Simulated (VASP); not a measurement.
# SbPb (Fm-3m) in VASP: notebook

SbPb is run at these levels: PBEsol; tasks: single point, relaxation of cell and atoms.

Everything below comes from runs of VASP 6.6.1. Logs are shortened: lines on timing, memory, paths and dates and some standing lists are left out, and cuts for length are marked.

### Step 1. The cell of the first run

Symmetry: Fm-3m, No. 225, cubic system. The conventional cell has a = 6.261 Å, b = 6.261 Å, c = 6.261 Å, α = 90.00°, β = 90.00°, γ = 90.00°. Within 4.1 Å of Sb (site symmetry m-3m) lie 6 Pb at 3.13 Å. Pb (site symmetry m-3m) has 6 Sb at 3.13 Å within 4.1 Å.

### Step 2. Single point, PBEsol

Contents of INCAR:

```
PREC = Accurate
ENCUT = 520
EDIFF = 1E-7
ISMEAR = 0
SIGMA = 0.1
LREAL = False
LASPH = True
NELM = 100
ALGO = Normal
ISIF = 2
LWAVE = False
LCHARG = True
GGA = PS
LELF = True
LVHAR = True
NBANDS = 16
```

Contents of KPOINTS:

```
regular mesh
0
Gamma
  12 12 12
```

Contents of POSCAR:

```
SbPb
1.0
    0.0000000000      3.1304639923      3.1304639923
    3.1304639923      0.0000000000      3.1304639923
    3.1304639923      3.1304639923      0.0000000000
Sb Pb
1 1
Direct
    0.5000000000      0.5000000000      0.5000000000
    0.0000000000      0.0000000000      0.0000000000
```

Potentials or basis: VASP PAW PBE potentials, release 64 (Sb, Pb_d).

Started as:

```
cat potpaw_PBE.64/Sb/POTCAR potpaw_PBE.64/Pb_d/POTCAR > POTCAR
mpirun -np 1 vasp_std > vasp.out
```

OUTCAR:

```text
PREC = Accurate
   ENCUT = 520
   EDIFF = 1E-7
   ISMEAR = 0
   LREAL = False
   LASPH = True
   NELM = 100
   ISIF = 2
   GGA = PS

 ion  position               nearest neighbor table
   1  0.500  0.500  0.500-   2 3.13   2 3.13   2 3.13   2 3.13   2 3.13   2 3.13
   2  0.000  0.000  0.000-   1 3.13   1 3.13   1 3.13   1 3.13   1 3.13   1 3.13

  LATTYP: Found a face centered cubic cell.
 ALAT       =     6.2609279846

  Lattice vectors:

 A1 = (   0.0000000000,   3.1304639923,   3.1304639923)
 A2 = (   3.1304639923,   0.0000000000,   3.1304639923)
 A3 = (   3.1304639923,   3.1304639923,   0.0000000000)

Analysis of symmetry for initial positions (statically):
=====================================================================
 Subroutine PRICEL returns:
 Original cell was already a primitive cell.

 Routine SETGRP: Setting up the symmetry group for a
 face centered cubic supercell.

 Subroutine GETGRP returns: Found 48 space group operations
 (whereof 48 operations were pure point group operations)
 out of a pool of 48 trial point group operations.

The static configuration has the point symmetry O_h .

Analysis of symmetry for dynamics (positions and initial velocities):
=====================================================================
 Subroutine PRICEL returns:
 Original cell was already a primitive cell.

 Routine SETGRP: Setting up the symmetry group for a
 face centered cubic supercell.

 Subroutine GETGRP returns: Found 48 space group operations
 (whereof 48 operations were pure point group operations)
 out of a pool of 48 trial point group operations.

The dynamic configuration has the point symmetry O_h .

 Subroutine INISYM returns: Found 48 space group operations
 (whereof 48 operations are pure point group operations),
 and found     1 'primitive' translations

----------------------------------------------------------------------------------------

                                     Primitive cell

  volume of cell :      61.3559

  direct lattice vectors                    reciprocal lattice vectors
     0.000000000  3.130463992  3.130463992    -0.159720732  0.159720732  0.159720732
     3.130463992  0.000000000  3.130463992     0.159720732 -0.159720732  0.159720732
     3.130463992  3.130463992  0.000000000     0.159720732  0.159720732 -0.159720732

  length of vectors
     4.427144634  4.427144634  4.427144634     0.276644423  0.276644423  0.276644423

  position of ions in fractional coordinates (direct lattice)
     0.500000000  0.500000000  0.500000000
     0.000000000  0.000000000  0.000000000

  ion indices of the primitive-cell ions
   primitive index   ion index
                 1           1
                 2           2

----------------------------------------------------------------------------------------

 KPOINTS: regular mesh

Automatic generation of k-mesh.
 Grid dimensions read from file:
 generate k-points for:   12   12   12

 Generating k-lattice:

  Cartesian coordinates                     Fractional coordinates (reciprocal lattice)
    -0.013310061  0.013310061  0.013310061     0.083333333  0.000000000  0.000000000
     0.013310061 -0.013310061  0.013310061     0.000000000  0.083333333  0.000000000
     0.013310061  0.013310061 -0.013310061     0.000000000  0.000000000  0.083333333

  Length of vectors
     0.023053702  0.023053702  0.023053702

  Shift w.r.t. Gamma in fractional coordinates (k-lattice)
     0.000000000  0.000000000  0.000000000

 Subroutine IBZKPT returns following result:
 ===========================================

 Found     72 irreducible k-points:

 Following reciprocal coordinates:
            Coordinates               Weight
  0.000000  0.000000  0.000000      1.000000
  0.083333  0.000000  0.000000      8.000000
  0.166667  0.000000  0.000000      8.000000
  0.250000  0.000000  0.000000      8.000000
  0.333333  0.000000  0.000000      8.000000
  0.416667  0.000000  0.000000      8.000000
[... 16 lines left out ...]
  0.500000  0.166667  0.000000     24.000000
 -0.416667  0.166667  0.000000     24.000000
 [... further k-points ...]
   k-points           NKPTS =     72   k-points in BZ     NKDIM =     72   number of bands    NBANDS=     16
   number of dos      NEDOS =    301   number of ions     NIONS =      2
   total plane-waves  NPLWV =  46656
   dimension x,y,z NGX =    36 NGY =   36 NGZ =   36
   dimension x,y,z NGXF=    72 NGYF=   72 NGZF=   72
   ions per type =               1   1
   NGX,Y,Z   is equivalent  to a cutoff of  13.52, 13.52, 13.52 a.u.
   NGXF,Y,Z  is equivalent  to a cutoff of  27.04, 27.04, 27.04 a.u.
 SYSTEM =  unknown system
   PREC   = accura    normal or accurate (medium, high low for compatibility)
   ISTART =      0    job   : 0-new  1-cont  2-samecut
   ICHARG =      2    charge: 1-file 2-atom 10-const
   ISPIN  =      1    spin polarized calculation?
   LNONCOLLINEAR =      F non collinear calculations
   LSORBIT =      F    spin-orbit coupling
   LASPH  =      T    aspherical Exc in radial PAW
   ENCUT  =  520.0 eV  38.22 Ry    6.18 a.u.   8.23  8.23  8.23*2*pi/ulx,y,z
   NELM   =    100;   NELMIN=  2; NELMDL= -5     # of ELM steps
   EDIFF  = 0.1E-06   stopping-criterion for ELM
   LREAL  =      F    real-space projection
   EDIFFG = 0.1E-05   stopping-criterion for IOM
   NSW    =      0    number of steps for IOM
   IBRION =     -1    ionic relax: 0-MD 1-quasi-New 2-CG
   NFREE  =      0    steps in history (QN), initial steepest desc. (CG)
   ISIF   =      2    stress and relaxation
   ISYM   =      2    0-nonsym 1-usesym 2-fastsym
   POTIM  = 0.5000    time-step for ionic-motion
   TEBEG  =    0.0;   TEEND  =   0.0 temperature during run
   PSTRESS=    0.0 pullay stress
   NELECT =      19.0000    total number of electrons
   NUPDOWN=      -1.0000    fix difference up-down
   EMIN   =  10.00;   EMAX   =-10.00  energy-range for DOS
   EFERMI =   0.00;   METHOD = LEGACY
   ISMEAR =     0;   SIGMA  =   0.10  broadening in eV -4-tet -1-fermi 0-gaus
   EFERMI_NEDOS =   21; number of points for ismear=-14 and -15
   IALGO  =     38    algorithm
   IMIX   =      4    mixing-type and parameters
     AMIX     =   0.40;   BMIX     =  1.00
     AMIX_MAG =   1.60;   BMIX_MAG =  1.00
  volume/ion in A,a.u.               =      30.68       207.02
  Fermi-wavevector in a.u.,A,eV,Ry     =   1.107577  2.093017 16.690636  1.226727
  Thomas-Fermi vector in A             =   2.244093
   LORBIT       =      0    0 simple, 1 ext, 2 COOP (PROOUT), +10 PAW based schemes
   GGA     = PS    functional components
   LHFCALC =     F    Hartree Fock is set to
   AEXX    =    0.0000 exact exchange contribution
   IVDW    =     0    specifies the selected vdW correction
   LEPSILON=     F    determine dielectric tensor
   LRPA    =     F    only Hartree local field effects (RPA)
 non-spin polarized calculation
 Gauss-broadening in eV      SIGMA  =   0.10
  energy-cutoff  :      520.00
  volume of cell :       61.36
 maximum number of plane-waves:      1676
 NGX is ok and might be reduce to    36
   NGX = 17   NGY = 17   NGZ = 17

 number of electron      18.9999999 magnetization

 Free energy of the ion-electron system (eV)
  ---------------------------------------------------
  ext. energy  EPLUGINS =         0.00000000
  ---------------------------------------------------
  free energy    TOTEN  =        -8.39914394 eV

  energy without entropy =       -8.39126719  energy(sigma->0) =       -8.39520557

 E-fermi :   6.5336     XC(G=0):  -9.9015

 val. band max:        6.5312523315   @ k =   0.4167   0.1667   0.0833
 cond. band min:       6.5359594525   @ k =   0.5000   0.0833   0.0000
 fundamental gap:      0.0047071210
 Fermi energy:         6.5335741448

 k-point     1 :       0.0000    0.0000    0.0000
  band No.  band energies     occupation
      1     -10.1663      2.00000
      2     -10.1663      2.00000
      3     -10.1405      2.00000
      4     -10.1405      2.00000
      5     -10.1405      2.00000
      6      -5.3098      2.00000
[... 8 lines left out ...]
     15      12.3542      0.00000
     16      12.3542      0.00000

 k-point     2 :       0.0833    0.0000    0.0000
  band No.  band energies     occupation
      1     -10.1676      2.00000
      2     -10.1676      2.00000
      3     -10.1404      2.00000
      4     -10.1392      2.00000
      5     -10.1392      2.00000
      6      -5.2329      2.00000
[... 8 lines left out ...]
     15      12.5005      0.00000
     16      12.5005      0.00000

 k-point     3 :       0.1667    0.0000    0.0000
  band No.  band energies     occupation
      1     -10.1715      2.00000
      2     -10.1715      2.00000
      3     -10.1399      2.00000
      4     -10.1351      2.00000
      5     -10.1351      2.00000
      6      -5.0028      2.00000
[... 8 lines left out ...]
     15      12.9059      0.00000
     16      12.9059      0.00000

 k-point     4 :       0.2500    0.0000    0.0000
  band No.  band energies     occupation
      1     -10.1773      2.00000
      2     -10.1773      2.00000
      3     -10.1395      2.00000
      4     -10.1288      2.00000
      5     -10.1288      2.00000
      6      -4.6215      2.00000
[... 8 lines left out ...]
     15      13.5444      0.00000
     16      13.5444      0.00000
[... 324 lines left out ...]
 k-point    22 :       0.4167    0.1667    0.0000
  band No.  band energies     occupation
      1     -10.2035      2.00000
      2     -10.1729      2.00000
      3     -10.1406      2.00000
      4     -10.1209      2.00000
      5     -10.1146      2.00000
      6      -3.6413      2.00000
[... 8 lines left out ...]
     15      15.9373      0.00000
     16      16.1724      0.00000

 k-point    23 :       0.5000    0.1667    0.0000
  band No.  band energies     occupation
      1     -10.2035      2.00000
      2     -10.1791      2.00000
      3     -10.1369      2.00000
      4     -10.1200      2.00000
      5     -10.1128      2.00000
      6      -2.9708      2.00000
[... 8 lines left out ...]
     15      16.0145      0.00000
     16      16.2490      0.00000

 k-point    24 :      -0.4167    0.1667    0.0000
  band No.  band energies     occupation
      1     -10.1993      2.00000
      2     -10.1837      2.00000
      3     -10.1344      2.00000
      4     -10.1201      2.00000
      5     -10.1145      2.00000
      6      -2.7153      2.00000
[... 8 lines left out ...]
     15      14.8140      0.00000
     16      15.1922      0.00000

 [... further k-points ...]
[... 5 lines left out ...]
  --------------------------------------------------------------------------------------
  -------------------------------------------------------------------------------------
  Total       -0.0272050     -0.0272050     -0.0272050     -0.0000000      0.0000000      0.0000000
  in kB       -0.7104004     -0.7104004     -0.7104004     -0.0000000      0.0000000      0.0000000
  external PRESSURE =      -0.7104004 kB  Pullay stress =       0.0000000 kB

 VOLUME and BASIS-vectors are now :
 -----------------------------------------------------------------------------
  energy-cutoff  :      520.00
  volume of cell :       61.36
      direct lattice vectors                 reciprocal lattice vectors
     0.000000000  3.130463992  3.130463992    -0.159720732  0.159720732  0.159720732
     3.130463992  0.000000000  3.130463992     0.159720732 -0.159720732  0.159720732
     3.130463992  3.130463992  0.000000000     0.159720732  0.159720732 -0.159720732

 POSITION                                       TOTAL-FORCE (eV/Angst)
 -----------------------------------------------------------------------------------
      3.13046      3.13046      3.13046         0.000000      0.000000      0.000000
      0.00000      0.00000      0.00000        -0.000000     -0.000000     -0.000000
 -----------------------------------------------------------------------------------
    total drift:                               -0.000000      0.000000      0.000000

  FREE ENERGIE OF THE ION-ELECTRON SYSTEM (eV)
  ---------------------------------------------------
  free  energy   TOTEN  =        -8.3991439409 eV

  energy  without entropy=       -8.3912671914  energy(sigma->0) =       -8.39520557
```

It took 27 s on 1 thread of Intel Xeon 6975P-C (Granite Rapids), shared host; peak memory 0.24 GiB.

Results:

| Property | Result |
| --- | --- |
| Free energy | -8.3991 eV |
| Pressure | -0.1 GPa |

Caveat: the PAW data sets were made with another functional, which shifts forces and pressure a little; spin-orbit coupling is left out, which moves the levels of the heavy elements.

### Step 3. Relaxation of cell and atoms, PBEsol

This run uses another cell than the first one, of 31.59 Å³/atom, 1.030 times its volume.

Contents of INCAR:

```
ALGO = Normal ; EDIFF = 1E-7
EDIFFG = -0.005 ; ENCUT = 600
GGA = PS ; IBRION = 2
ISIF = 3 ; ISMEAR = 0
LASPH = True ; LCHARG = False
LREAL = False ; LWAVE = False
NELM = 100 ; NSW = 100
PREC = Accurate ; SIGMA = 0.1
```

Contents of KPOINTS:

```
k-points
0
Gamma
  12 12 12
```

Contents of POSCAR:

```
SbPb
1.0
    0.0000000000      3.1612433100      3.1612433100
    3.1612433100      0.0000000000      3.1612433100
    3.1612433100      3.1612433100      0.0000000000
Sb Pb
1 1
Direct
    0.5000000000      0.5000000000      0.5000000000
    0.0000000000      0.0000000000      0.0000000000
```

Potentials or basis: VASP PAW PBE potentials, release 64 (Sb, Pb_d).

Started as:

```
cat potpaw_PBE.64/Sb/POTCAR potpaw_PBE.64/Pb_d/POTCAR > POTCAR
mpirun -np 1 vasp_std > vasp.out
```

OUTCAR:

```text
EDIFF = 1E-7
   EDIFFG = -0.005
   ENCUT = 600
   GGA = PS
   IBRION = 2
   ISIF = 3
   ISMEAR = 0
   LASPH = True
   LREAL = False
   NELM = 100
   NSW = 100
   PREC = Accurate

 ion  position               nearest neighbor table
   1  0.500  0.500  0.500-   2 3.16   2 3.16   2 3.16   2 3.16   2 3.16   2 3.16
   2  0.000  0.000  0.000-   1 3.16   1 3.16   1 3.16   1 3.16   1 3.16   1 3.16

  LATTYP: Found a face centered cubic cell.
 ALAT       =     6.3224866200

  Lattice vectors:

 A1 = (   0.0000000000,   3.1612433100,   3.1612433100)
 A2 = (   3.1612433100,   0.0000000000,   3.1612433100)
 A3 = (   3.1612433100,   3.1612433100,   0.0000000000)

Analysis of symmetry for initial positions (statically):
=====================================================================
 Subroutine PRICEL returns:
 Original cell was already a primitive cell.

[... 258 lines left out ...]

 k-point     1 :       0.0000    0.0000    0.0000
  band No.  band energies     occupation
      1     -10.1584      2.00000
      2     -10.1584      2.00000
      3     -10.1325      2.00000
      4     -10.1325      2.00000
      5     -10.1325      2.00000
      6      -5.3064      2.00000
      7       2.6300      2.00000
      8       5.8622      2.00000
      9       5.8622      2.00000
     10       5.8622      2.00000
     11      11.1755      0.00000
     12      11.1755      0.00000
     13      11.1755      0.00000
[... 354 lines left out ...]
  band No.  band energies     occupation
      1     -10.1915      2.00000
      2     -10.1758      2.00000
      3     -10.1263      2.00000
      4     -10.1120      2.00000
      5     -10.1064      2.00000
      6      -2.7094      2.00000
      7      -2.0869      2.00000
      8       4.1608      2.00000
      9       5.7356      2.00000
     10       6.1263      2.00000
     11       8.9364      0.00000
     12       9.1587      0.00000
     13      11.0568      0.00000

 [... further k-points ...]
[... 5 lines left out ...]
  --------------------------------------------------------------------------------------
  -------------------------------------------------------------------------------------
  Total        0.0010269      0.0010269      0.0010269      0.0000000     -0.0000000      0.0000000
  in kB        0.0268356      0.0268356      0.0268356      0.0000000     -0.0000000      0.0000000
  external PRESSURE =       0.0268356 kB  Pullay stress =       0.0000000 kB
[... 17 lines left out ...]
  FREE ENERGIE OF THE ION-ELECTRON SYSTEM (eV)
  ---------------------------------------------------
  free  energy   TOTEN  =        -8.3993967786 eV

  energy  without entropy=       -8.3915266829  energy(sigma->0) =       -8.39546173

 reached required accuracy - stopping structural energy minimisation
```

OSZICAR:

```text
N       E                     dE             d eps       ncg     rms          rms(c)
DAV:   1     0.146647520966E+03    0.14665E+03   -0.91489E+03  1872   0.151E+03
DAV:   2     0.154637331106E+01   -0.14510E+03   -0.14255E+03  1937   0.360E+02
DAV:   3    -0.817914499745E+01   -0.97255E+01   -0.95135E+01  2452   0.103E+02
[... 27 lines left out ...]
DAV:   5    -0.839939876965E+01    0.84698E-06   -0.55213E-05  2421   0.117E-01    0.115E-02
DAV:   6    -0.839939615254E+01    0.26171E-05   -0.96916E-06  2317   0.634E-02    0.346E-03
DAV:   7    -0.839939658366E+01   -0.43112E-06   -0.27829E-07  2005   0.489E-03    0.116E-03
DAV:   8    -0.839939679466E+01   -0.21100E-06   -0.27792E-08  1026   0.163E-03    0.282E-04
DAV:   9    -0.839939677861E+01    0.16045E-07   -0.80909E-09  1016   0.127E-03
   3 F= -.83993968E+01 E0= -.83954617E+01  d E =-.847599E-02
```

It took 64 s on 1 thread of Intel Xeon 6975P-C (Granite Rapids), shared host; peak memory 0.26 GiB.

Results:

```
Free energy                            : -8.3994 eV
Relaxed volume                         : 30.65 Å³/atom
Relaxed cell                           : a = 4.426 Å, b = 4.426 Å, c = 4.426 Å, α = 60.00°, β = 60.00°, γ = 60.00°
Space group after relaxing (to 0.05 Å) : Fm-3m (No. 225)
Energy gained by relaxing              : 4.2 meV/atom
Ionic steps                            : 3
Pressure after relaxing                : 0.0 GPa
```

The path:
| step | energy change (eV) | largest force (eV/Å) | pressure (GPa) | volume (Å³) |
| --- | --- | --- | --- | --- |
| 1 | 0.0000 | 0.0000 | -1.41 | 63.18 |
| 2 | -0.0074 | 0.0000 | 0.53 | 60.68 |
| 3 | -0.0085 | 0.0000 | 0.00 | 61.31 |

Final structure:
```
CELL_PARAMETERS angstrom
0.00000 3.12967 3.12967
3.12967 0.00000 3.12967
3.12967 3.12967 0.00000
ATOMIC_POSITIONS crystal
Sb 0.50000 0.50000 0.50000
Pb 0.00000 0.00000 0.00000
```

Caveat: the PAW data sets were made with another functional, which shifts forces and pressure a little; spin-orbit coupling is left out, which moves the levels of the heavy elements.

### Step 4. Single point, PBEsol

Contents of INCAR:

```
PREC = Accurate
ENCUT = 520
EDIFF = 1E-6
ISMEAR = 0
SIGMA = 0.1
LREAL = F
LASPH = T
NELM = 100
ALGO = Normal
ISIF = 2
LWAVE = F
LCHARG = F
GGA = PS
NBANDS = 16
```

Contents of KPOINTS:

```
Automatic mesh
0
Gamma
  12 12 12
```

Contents of POSCAR:

```
SbPb
1.0
    0.0000000000      3.1304639923      3.1304639923
    3.1304639923      0.0000000000      3.1304639923
    3.1304639923      3.1304639923      0.0000000000
Sb Pb
1 1
Direct
    0.5000000000      0.5000000000      0.5000000000
    0.0000000000      0.0000000000      0.0000000000
```

Started as:

```
cat potpaw_PBE.64/Sb/POTCAR potpaw_PBE.64/Pb_d/POTCAR > POTCAR
mpirun -np 1 vasp_std > vasp.out
```

Run time: 25 s. Hardware: 1 thread of Intel Xeon 6975P-C (Granite Rapids), shared host; peak memory 0.24 GiB.

Results (log left out):

| Item | Value |
| --- | --- |
| Free energy | -8.3991 eV |
| Pressure | -0.1 GPa |

Levels at points of the mesh, in eV from the Fermi level:
| k point | band 6 | band 7 | band 8 | band 9 | band 10 | band 11 | band 12 | band 13 | band 14 | band 15 |
| --- | --- | --- | --- | --- | --- | --- | --- | --- | --- | --- |
| (0.00, 0.00, 0.00) | -11.84 | -3.92 | -0.68 | -0.68 | -0.68 | 4.63 | 4.63 | 4.63 | 5.82 | 5.82 |
| (0.50, 0.00, 0.00) | -9.33 | -8.95 | 0.08 | 0.08 | 0.90 | 1.19 | 1.19 | 1.22 | 9.17 | 9.59 |
| (0.50, 0.50, 0.00) | -9.29 | -6.67 | -4.79 | -2.65 | -2.65 | 2.98 | 6.73 | 6.73 | 8.73 | 10.84 |

Caveat: the PAW data sets were made with another functional, which shifts forces and pressure a little; spin-orbit coupling is left out, which moves the levels of the heavy elements.
